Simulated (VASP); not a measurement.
# K2GaAuF6 (Fm-3m) in VASP: single point with PBEsol

Aim: the single point of K2GaAuF6 with PBEsol.

Everything below comes from runs of VASP 6.6.1. Logs are shortened: lines on timing, memory, paths and dates and some standing lists are left out, and cuts for length are marked.

## 1. The cell of the first run

Symmetry: Fm-3m, No. 225, cubic system. Conventional cell: a = 8.777 Å, b = 8.777 Å, c = 8.777 Å, α = 90.00°, β = 90.00°, γ = 90.00°. Within 4.1 Å of K (site symmetry -43m) lie 12 F at 3.11 Å and 4 Ga at 3.80 Å and 4 Au at 3.80 Å. Ga (site symmetry m-3m) has 6 F at 1.93 Å within 2.6 Å. Within 3.3 Å of Au (site symmetry m-3m) lie 6 F at 2.46 Å. F (site symmetry 4mm) has 1 Ga at 1.93 Å and 1 Au at 2.46 Å within 2.6 Å.

## 2. Single point, PBEsol

Input file POSCAR:

```
K2GaAuF6
1.0
    0.0000000000      4.3884610000      4.3884610000
    4.3884610000      0.0000000000      4.3884610000
    4.3884610000      4.3884610000      0.0000000000
K Ga Au F
2 1 1 6
Direct
    0.2500000000      0.2500000000      0.2500000000
    0.7500000000      0.7500000000      0.7500000000
    0.0000000000      0.0000000000      0.0000000000
    0.5000000000      0.5000000000      0.5000000000
    0.2193860000      0.2193860000      0.7806140000
    0.2193860000      0.7806140000      0.7806140000
    0.7806140000      0.7806140000      0.2193860000
    0.2193860000      0.7806140000      0.2193860000
    0.7806140000      0.2193860000      0.7806140000
    0.7806140000      0.2193860000      0.2193860000
```

Input file INCAR.step1:

```
PREC     = Accurate       # precision mode
ENCUT    = 520            # plane-wave cutoff, eV
EDIFF    = 1E-7           # SCF threshold, eV
ISMEAR   = 0              # smearing method
SIGMA    = 0.05           # smearing width, eV
LREAL    = False          # projectors in reciprocal space
LASPH    = True           # aspherical terms in the spheres
NELM     = 60             # most SCF steps
ALGO     = Normal         # electronic algorithm
ISIF     = 2              # what is computed and relaxed
LWAVE    = False          # write WAVECAR
LCHARG   = True           # write CHGCAR
LMAXMIX  = 4              # l up to which the mixer works
GGA      = PS             # functional
NBANDS   = 53             # bands
```

Input file KPOINTS.step1:

```
regular mesh
0
Gamma
  5 5 5
```

Input file INCAR.step2:

```
PREC     = Accurate       # precision mode
ENCUT    = 520            # plane-wave cutoff, eV
EDIFF    = 1E-7           # SCF threshold, eV
ISMEAR   = -5             # smearing method
SIGMA    = 0.05           # smearing width, eV
LREAL    = False          # projectors in reciprocal space
LASPH    = True           # aspherical terms in the spheres
NELM     = 60             # most SCF steps
ALGO     = Normal         # electronic algorithm
ISIF     = 2              # what is computed and relaxed
LWAVE    = False          # write WAVECAR
LCHARG   = False          # write CHGCAR
LMAXMIX  = 4              # l up to which the mixer works
GGA      = PS             # functional
LORBIT   = 11             # projections on sites
NBANDS   = 53             # bands
NEDOS    = 2001           # points of the DOS
ICHARG   = 11             # starting density
```

Input file KPOINTS.step2:

```
regular mesh
0
Gamma
  8 8 8
```

Potentials or basis: VASP PAW PBE potentials, release 64 (K_sv, Ga_d, Au, F).

Started as:

```sh
$ cat potpaw_PBE.64/K_sv/POTCAR potpaw_PBE.64/Ga_d/POTCAR potpaw_PBE.64/Au/POTCAR potpaw_PBE.64/F/POTCAR > POTCAR
$ cp INCAR.step1 INCAR
$ cp KPOINTS.step1 KPOINTS
$ mpirun -np 1 vasp_std > vasp.out
$ cp INCAR.step2 INCAR
$ cp KPOINTS.step2 KPOINTS
$ mpirun -np 1 vasp_std > vasp.out
```

OUTCAR:

```text
PREC = Accurate
   ENCUT = 520
   EDIFF = 1E-7
   ISMEAR = -5
   LREAL = False
   LASPH = True
   NELM = 60
   ISIF = 2
   GGA = PS
   LORBIT = 11
   ICHARG = 11

 ion  position               nearest neighbor table
   1  0.250  0.250  0.250-
   2  0.750  0.750  0.750-
   3  0.000  0.000  0.000-   5 1.93   6 1.93   7 1.93   8 1.93   9 1.93  10 1.93
   4  0.500  0.500  0.500-   5 2.46   6 2.46   7 2.46   8 2.46   9 2.46  10 2.46
   5  0.219  0.219  0.781-   3 1.93   4 2.46
   6  0.219  0.781  0.781-   3 1.93   4 2.46
   7  0.781  0.781  0.219-   3 1.93   4 2.46
   8  0.219  0.781  0.219-   3 1.93   4 2.46
   9  0.781  0.219  0.781-   3 1.93   4 2.46
  10  0.781  0.219  0.219-   3 1.93   4 2.46

  LATTYP: Found a face centered cubic cell.
 ALAT       =     8.7769220000

  Lattice vectors:

 A1 = (   0.0000000000,   4.3884610000,   4.3884610000)
 A2 = (   4.3884610000,   0.0000000000,   4.3884610000)
 A3 = (   4.3884610000,   4.3884610000,   0.0000000000)

Analysis of symmetry for initial positions (statically):
=====================================================================
 Subroutine PRICEL returns:
 Original cell was already a primitive cell.

 Routine SETGRP: Setting up the symmetry group for a
 face centered cubic supercell.

 Subroutine GETGRP returns: Found 48 space group operations
 (whereof 48 operations were pure point group operations)
 out of a pool of 48 trial point group operations.

The static configuration has the point symmetry O_h .

Analysis of symmetry for dynamics (positions and initial velocities):
=====================================================================
 Subroutine PRICEL returns:
 Original cell was already a primitive cell.

 Routine SETGRP: Setting up the symmetry group for a
 face centered cubic supercell.

 Subroutine GETGRP returns: Found 48 space group operations
 (whereof 48 operations were pure point group operations)
 out of a pool of 48 trial point group operations.

The dynamic configuration has the point symmetry O_h .

 Subroutine INISYM returns: Found 48 space group operations
 (whereof 48 operations are pure point group operations),
 and found     1 'primitive' translations

----------------------------------------------------------------------------------------

                                     Primitive cell

  volume of cell :     169.0311

  direct lattice vectors                    reciprocal lattice vectors
     0.000000000  4.388461000  4.388461000    -0.113935159  0.113935159  0.113935159
     4.388461000  0.000000000  4.388461000     0.113935159 -0.113935159  0.113935159
     4.388461000  4.388461000  0.000000000     0.113935159  0.113935159 -0.113935159

  length of vectors
     6.206221064  6.206221064  6.206221064     0.197341483  0.197341483  0.197341483

  position of ions in fractional coordinates (direct lattice)
     0.250000000  0.250000000  0.250000000
     0.750000000  0.750000000  0.750000000
     0.000000000  0.000000000  0.000000000
     0.500000000  0.500000000  0.500000000
     0.219386000  0.219386000  0.780614000
     0.219386000  0.780614000  0.780614000
     0.780614000  0.780614000  0.219386000
     0.219386000  0.780614000  0.219386000
     0.780614000  0.219386000  0.780614000
     0.780614000  0.219386000  0.219386000

  ion indices of the primitive-cell ions
   primitive index   ion index
                 1           1
                 2           2
                 3           3
                 4           4
                 5           5
                 6           6
                 7           7
                 8           8
                 9           9
                10          10

----------------------------------------------------------------------------------------

 KPOINTS: regular mesh

Automatic generation of k-mesh.
 Grid dimensions read from file:
 generate k-points for:    8    8    8

 Generating k-lattice:

  Cartesian coordinates                     Fractional coordinates (reciprocal lattice)
    -0.014241895  0.014241895  0.014241895     0.125000000  0.000000000  0.000000000
     0.014241895 -0.014241895  0.014241895     0.000000000  0.125000000  0.000000000
     0.014241895  0.014241895 -0.014241895     0.000000000  0.000000000  0.125000000

  Length of vectors
     0.024667685  0.024667685  0.024667685

  Shift w.r.t. Gamma in fractional coordinates (k-lattice)
     0.000000000  0.000000000  0.000000000

 TETIRR: Found     76 inequivalent tetrahedra from     3072

 Subroutine IBZKPT returns following result:
 ===========================================

 Found     29 irreducible k-points:

 Following reciprocal coordinates:
            Coordinates               Weight
  0.000000  0.000000  0.000000      1.000000
  0.125000  0.000000  0.000000      8.000000
  0.250000  0.000000  0.000000      8.000000
  0.375000  0.000000  0.000000      8.000000
  0.500000  0.000000  0.000000      4.000000
  0.125000  0.125000  0.000000      6.000000
[... 16 lines left out ...]
  0.500000  0.250000  0.125000     48.000000
 -0.375000  0.250000  0.125000     24.000000
 [... further k-points ...]
   k-points           NKPTS =     29   k-points in BZ     NKDIM =     29   number of bands    NBANDS=     53
   number of dos      NEDOS =   2001   number of ions     NIONS =     10
   total plane-waves  NPLWV = 110592
   dimension x,y,z NGX =    48 NGY =   48 NGZ =   48
   dimension x,y,z NGXF=    96 NGYF=   96 NGZF=   96
   ions per type =               2   1   1   6
   NGX,Y,Z   is equivalent  to a cutoff of  12.86, 12.86, 12.86 a.u.
   NGXF,Y,Z  is equivalent  to a cutoff of  25.72, 25.72, 25.72 a.u.
 SYSTEM =  unknown system
   PREC   = accura    normal or accurate (medium, high low for compatibility)
   ISTART =      0    job   : 0-new  1-cont  2-samecut
   ICHARG =     11    charge: 1-file 2-atom 10-const
   ISPIN  =      1    spin polarized calculation?
   LNONCOLLINEAR =      F non collinear calculations
   LSORBIT =      F    spin-orbit coupling
   LASPH  =      T    aspherical Exc in radial PAW
   ENCUT  =  520.0 eV  38.22 Ry    6.18 a.u.  11.54 11.54 11.54*2*pi/ulx,y,z
   NELM   =     60;   NELMIN=  2; NELMDL=  0     # of ELM steps
   EDIFF  = 0.1E-06   stopping-criterion for ELM
   LREAL  =      F    real-space projection
   EDIFFG = 0.1E-05   stopping-criterion for IOM
   NSW    =      0    number of steps for IOM
   IBRION =     -1    ionic relax: 0-MD 1-quasi-New 2-CG
   NFREE  =      0    steps in history (QN), initial steepest desc. (CG)
   ISIF   =      2    stress and relaxation
   ISYM   =      2    0-nonsym 1-usesym 2-fastsym
   POTIM  = 0.5000    time-step for ionic-motion
   TEBEG  =    0.0;   TEEND  =   0.0 temperature during run
   PSTRESS=    0.0 pullay stress
   NELECT =      84.0000    total number of electrons
   NUPDOWN=      -1.0000    fix difference up-down
   EMIN   =  10.00;   EMAX   =-10.00  energy-range for DOS
   EFERMI =   0.00;   METHOD = LEGACY
   ISMEAR =    -5;   SIGMA  =   0.05  broadening in eV -4-tet -1-fermi 0-gaus
   EFERMI_NEDOS =   21; number of points for ismear=-14 and -15
   IALGO  =     38    algorithm
   IMIX   =      4    mixing-type and parameters
     AMIX     =   0.40;   BMIX     =  1.00
     AMIX_MAG =   1.60;   BMIX_MAG =  1.00
  volume/ion in A,a.u.               =      16.90       114.07
  Fermi-wavevector in a.u.,A,eV,Ry     =   1.296718  2.450443 22.877907  1.681479
  Thomas-Fermi vector in A             =   2.428157
   LORBIT       =     11    0 simple, 1 ext, 2 COOP (PROOUT), +10 PAW based schemes
   GGA     = PS    functional components
   LHFCALC =     F    Hartree Fock is set to
   AEXX    =    0.0000 exact exchange contribution
   IVDW    =     0    specifies the selected vdW correction
   LEPSILON=     F    determine dielectric tensor
   LRPA    =     F    only Hartree local field effects (RPA)
 non-spin polarized calculation
 Fermi weights with tetrahedron method with Bloechl corrections
  energy-cutoff  :      520.00
  volume of cell :      169.03
 maximum number of plane-waves:      4584
 NGX is ok and might be reduce to    48

 number of electron      83.9999965 magnetization

 Free energy of the ion-electron system (eV)
  ---------------------------------------------------
  ext. energy  EPLUGINS =         0.00000000
  ---------------------------------------------------
  free energy    TOTEN  =       -43.19791045 eV

  energy without entropy =      -43.19791045  energy(sigma->0) =      -43.19791045

 E-fermi :   0.5132     XC(G=0):  -9.1263

 val. band max:        0.5006162007   @ k =   0.5000   0.5000   0.0000
 cond. band min:       1.0145295425   @ k =   0.0000   0.0000   0.0000
 fundamental gap:      0.5139133418
 Fermi energy:         0.5132025683

 k-point     1 :       0.0000    0.0000    0.0000
  band No.  band energies     occupation
      1     -28.3072      2.00000
      2     -28.2937      2.00000
      3     -22.2894      2.00000
      4     -21.7536      2.00000
      5     -21.7536      2.00000
      6     -21.7536      2.00000
[... 45 lines left out ...]
     52       9.6184      0.00000
     53       9.6184      0.00000

 k-point     2 :       0.1250    0.0000    0.0000
  band No.  band energies     occupation
      1     -28.3065      2.00000
      2     -28.2941      2.00000
      3     -22.2848      2.00000
      4     -21.7603      2.00000
      5     -21.7530      2.00000
      6     -21.7530      2.00000
[... 45 lines left out ...]
     52       9.5743      0.00000
     53       9.5893      0.00000

 k-point     3 :       0.2500    0.0000    0.0000
  band No.  band energies     occupation
      1     -28.3048      2.00000
      2     -28.2953      2.00000
      3     -22.2736      2.00000
      4     -21.7771      2.00000
      5     -21.7518      2.00000
      6     -21.7518      2.00000
[... 45 lines left out ...]
     52       9.4684      0.00000
     53       9.4955      0.00000
[... 1065 lines left out ...]
 k-point    23 :       0.5000    0.2500    0.1250
  band No.  band energies     occupation
      1     -28.3017      2.00000
      2     -28.2976      2.00000
      3     -22.2590      2.00000
      4     -21.7877      2.00000
      5     -21.7555      2.00000
      6     -21.7510      2.00000
[... 45 lines left out ...]
     52       9.1751      0.00000
     53       9.4265      0.00000

 k-point    24 :      -0.3750    0.2500    0.1250
  band No.  band energies     occupation
      1     -28.2995      2.00000
      2     -28.2995      2.00000
      3     -22.2554      2.00000
      4     -21.7922      2.00000
      5     -21.7536      2.00000
      6     -21.7525      2.00000
[... 45 lines left out ...]
     52       8.9546      0.00000
     53       9.4051      0.00000

 [... further k-points ...]
[... 5 lines left out ...]
  --------------------------------------------------------------------------------------
  -------------------------------------------------------------------------------------
  Total       -3.2133796     -3.2133796     -3.2133796      0.0000000      0.0000000      0.0000000
  in kB      -30.4583160    -30.4583160    -30.4583160      0.0000000      0.0000000      0.0000000
  external PRESSURE =     -30.4583160 kB  Pullay stress =       0.0000000 kB

 VOLUME and BASIS-vectors are now :
 -----------------------------------------------------------------------------
  energy-cutoff  :      520.00
  volume of cell :      169.03
      direct lattice vectors                 reciprocal lattice vectors
     0.000000000  4.388461000  4.388461000    -0.113935159  0.113935159  0.113935159
     4.388461000  0.000000000  4.388461000     0.113935159 -0.113935159  0.113935159
     4.388461000  4.388461000  0.000000000     0.113935159  0.113935159 -0.113935159

 POSITION                                       TOTAL-FORCE (eV/Angst)
 -----------------------------------------------------------------------------------
      2.19423      2.19423      2.19423         0.000000     -0.000000     -0.000000
      6.58269      6.58269      6.58269         0.000000      0.000000      0.000000
      0.00000      0.00000      0.00000         0.000000      0.000000     -0.000000
      4.38846      4.38846      4.38846         0.000000     -0.000000     -0.000000
      4.38846      4.38846      1.92553         0.000000      0.000000     -0.067181
      6.85139      4.38846      4.38846         0.067181      0.000000     -0.000000
      4.38846      4.38846      6.85139         0.000000      0.000000      0.067181
      4.38846      1.92553      4.38846         0.000000     -0.067181     -0.000000
      4.38846      6.85139      4.38846         0.000000      0.067181     -0.000000
      1.92553      4.38846      4.38846        -0.067181      0.000000     -0.000000
 -----------------------------------------------------------------------------------
    total drift:                                0.000000      0.000000     -0.000000

  FREE ENERGIE OF THE ION-ELECTRON SYSTEM (eV)
  ---------------------------------------------------
  free  energy   TOTEN  =       -43.1979104530 eV

  energy  without entropy=      -43.1979104530  energy(sigma->0) =      -43.19791045

 total charge

# of ion       s       p       d       tot
------------------------------------------
    1        1.948   5.564   0.012   7.524
    2        1.948   5.564   0.012   7.524
    3        0.625   0.669  10.279  11.573
    4        0.194   0.103   9.138   9.436
    5        1.735   4.323   0.000   6.058
    6        1.735   4.323   0.000   6.058
    7        1.735   4.323   0.000   6.058
    8        1.735   4.323   0.000   6.058
    9        1.735   4.323   0.000   6.058
   10        1.735   4.323   0.000   6.058
--------------------------------------------------
tot         15.124  37.841  19.440  72.405
```

Wall time 7 min (1 thread of Intel Xeon 8259CL, shared host); peak memory 0.46 GiB.

What came out:

- Valence electrons inside the program's atomic spheres: K 7.52; Ga 11.57; Au 9.44; F 6.06

Levels at points of the mesh, in eV from the valence-band top:
```tsv
k point	band 38	band 39	band 40	band 41	band 42	band 43	band 44	band 45	band 46	band 47
(0.00, 0.00, 0.00)	-1.12	-1.12	-1.12	0.00	0.00	0.51	6.20	6.20	6.20	6.30
(0.50, 0.00, 0.00)	-1.10	-1.06	-1.06	-0.27	-0.27	2.06	4.05	6.90	6.90	7.05
(0.50, 0.50, 0.00)	-1.11	-0.98	-0.98	-0.75	0.00	2.41	5.40	5.55	6.84	6.84
```

Caveat: the PAW data sets were made with another functional, which shifts forces and pressure a little; spin-orbit coupling is left out, which moves the levels of the heavy elements.
